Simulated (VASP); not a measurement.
**A VASP 6.6.1 single-point calculation on LaAs**

INCAR

```
GGA = RP
IBRION = -1
ENCUT = 520
EDIFF = 1E-7
SIGMA = 0.3
ISMEAR = 2
PREC = Accurate
NELM = 120
NBANDS = 15
LREAL = .TRUE.
LWAVE = .FALSE.
ISIF = 2
NSW = 0
LASPH = .TRUE.
LCHARG = .FALSE.
```

KPOINTS

```
KPOINTS created by Atomic Simulation Environment
0
Gamma
8 8 8
0 0 0
```

POSCAR

```
La As
 1.0000000000000000
     0.0000000000000000    2.9605760084999999    3.1020285085000001
     2.9605760084999999    0.0000000000000000    3.1020285085000001
     2.9605760084999999    2.9605760084999999    0.0000000000000000
 La  As
   1   1
Cartesian
  2.9605760084999995  2.9605760084999995  3.1020285085000001
  0.0000000000000000  0.0000000000000000  0.0000000000000000
```

The recommended PBE PAW datasets give the neutral cell 16 valence electrons.

Command

```
mpirun -np 1 vasp_std
```

Predict the outcome of this run.

It converged. Results: gap between bands v and c on the k mesh -0.26 eV (bands overlap: a metal); least direct gap on the k mesh 0.00 eV; pressure 7.9 GPa. Band v is the last that the valence electrons fill when counted band by band, and c is the next.

OSZICAR

```
N       E                     dE             d eps       ncg     rms          rms(c)
DAV:   1     0.124169959310E+03    0.12417E+03   -0.61549E+03  1786   0.141E+03
DAV:   2     0.350458877030E+00   -0.12382E+03   -0.11381E+03  2181   0.207E+02
DAV:   3    -0.111388757401E+02   -0.11489E+02   -0.11039E+02  2600   0.912E+01
DAV:   4    -0.119090230228E+02   -0.77015E+00   -0.76545E+00  3124   0.167E+01
DAV:   5    -0.119358023143E+02   -0.26779E-01   -0.26773E-01  2316   0.277E+00    0.366E+00
DAV:   6    -0.117952691966E+02    0.14053E+00   -0.46419E-01  2854   0.345E+00    0.228E+00
DAV:   7    -0.118144491286E+02   -0.19180E-01   -0.14909E-01  2573   0.273E+00    0.101E+00
DAV:   8    -0.118245692303E+02   -0.10120E-01   -0.21753E-02  2863   0.145E+00    0.180E-01
DAV:   9    -0.118245859537E+02   -0.16723E-04   -0.14627E-03  2682   0.229E-01    0.916E-02
DAV:  10    -0.118246186819E+02   -0.32728E-04   -0.22197E-04  3044   0.172E-01    0.112E-02
DAV:  11    -0.118246211432E+02   -0.24613E-05   -0.12620E-05  2856   0.281E-02    0.502E-03
DAV:  12    -0.118246220191E+02   -0.87590E-06   -0.23558E-06  3290   0.131E-02    0.122E-03
DAV:  13    -0.118246218875E+02    0.13158E-06   -0.16870E-07  2397   0.448E-03    0.583E-04
DAV:  14    -0.118246216876E+02    0.19991E-06   -0.53459E-08  1159   0.209E-03    0.136E-04
DAV:  15    -0.118246217304E+02   -0.42799E-07   -0.10522E-08  1032   0.180E-03
   1 F= -.11824622E+02 E0= -.11824463E+02  d E =-.634581E-03
```

On sound settings PBE gives a gap of -0.27 eV on its mesh and a pressure of 7.2 GPa for the intended cell.

Time and hardware: the VASP run behind this (2 atoms in its input) needed 72 s (wall time) on one MPI rank of Intel Xeon Platinum 8488C. The host was shared, so the time is rough.
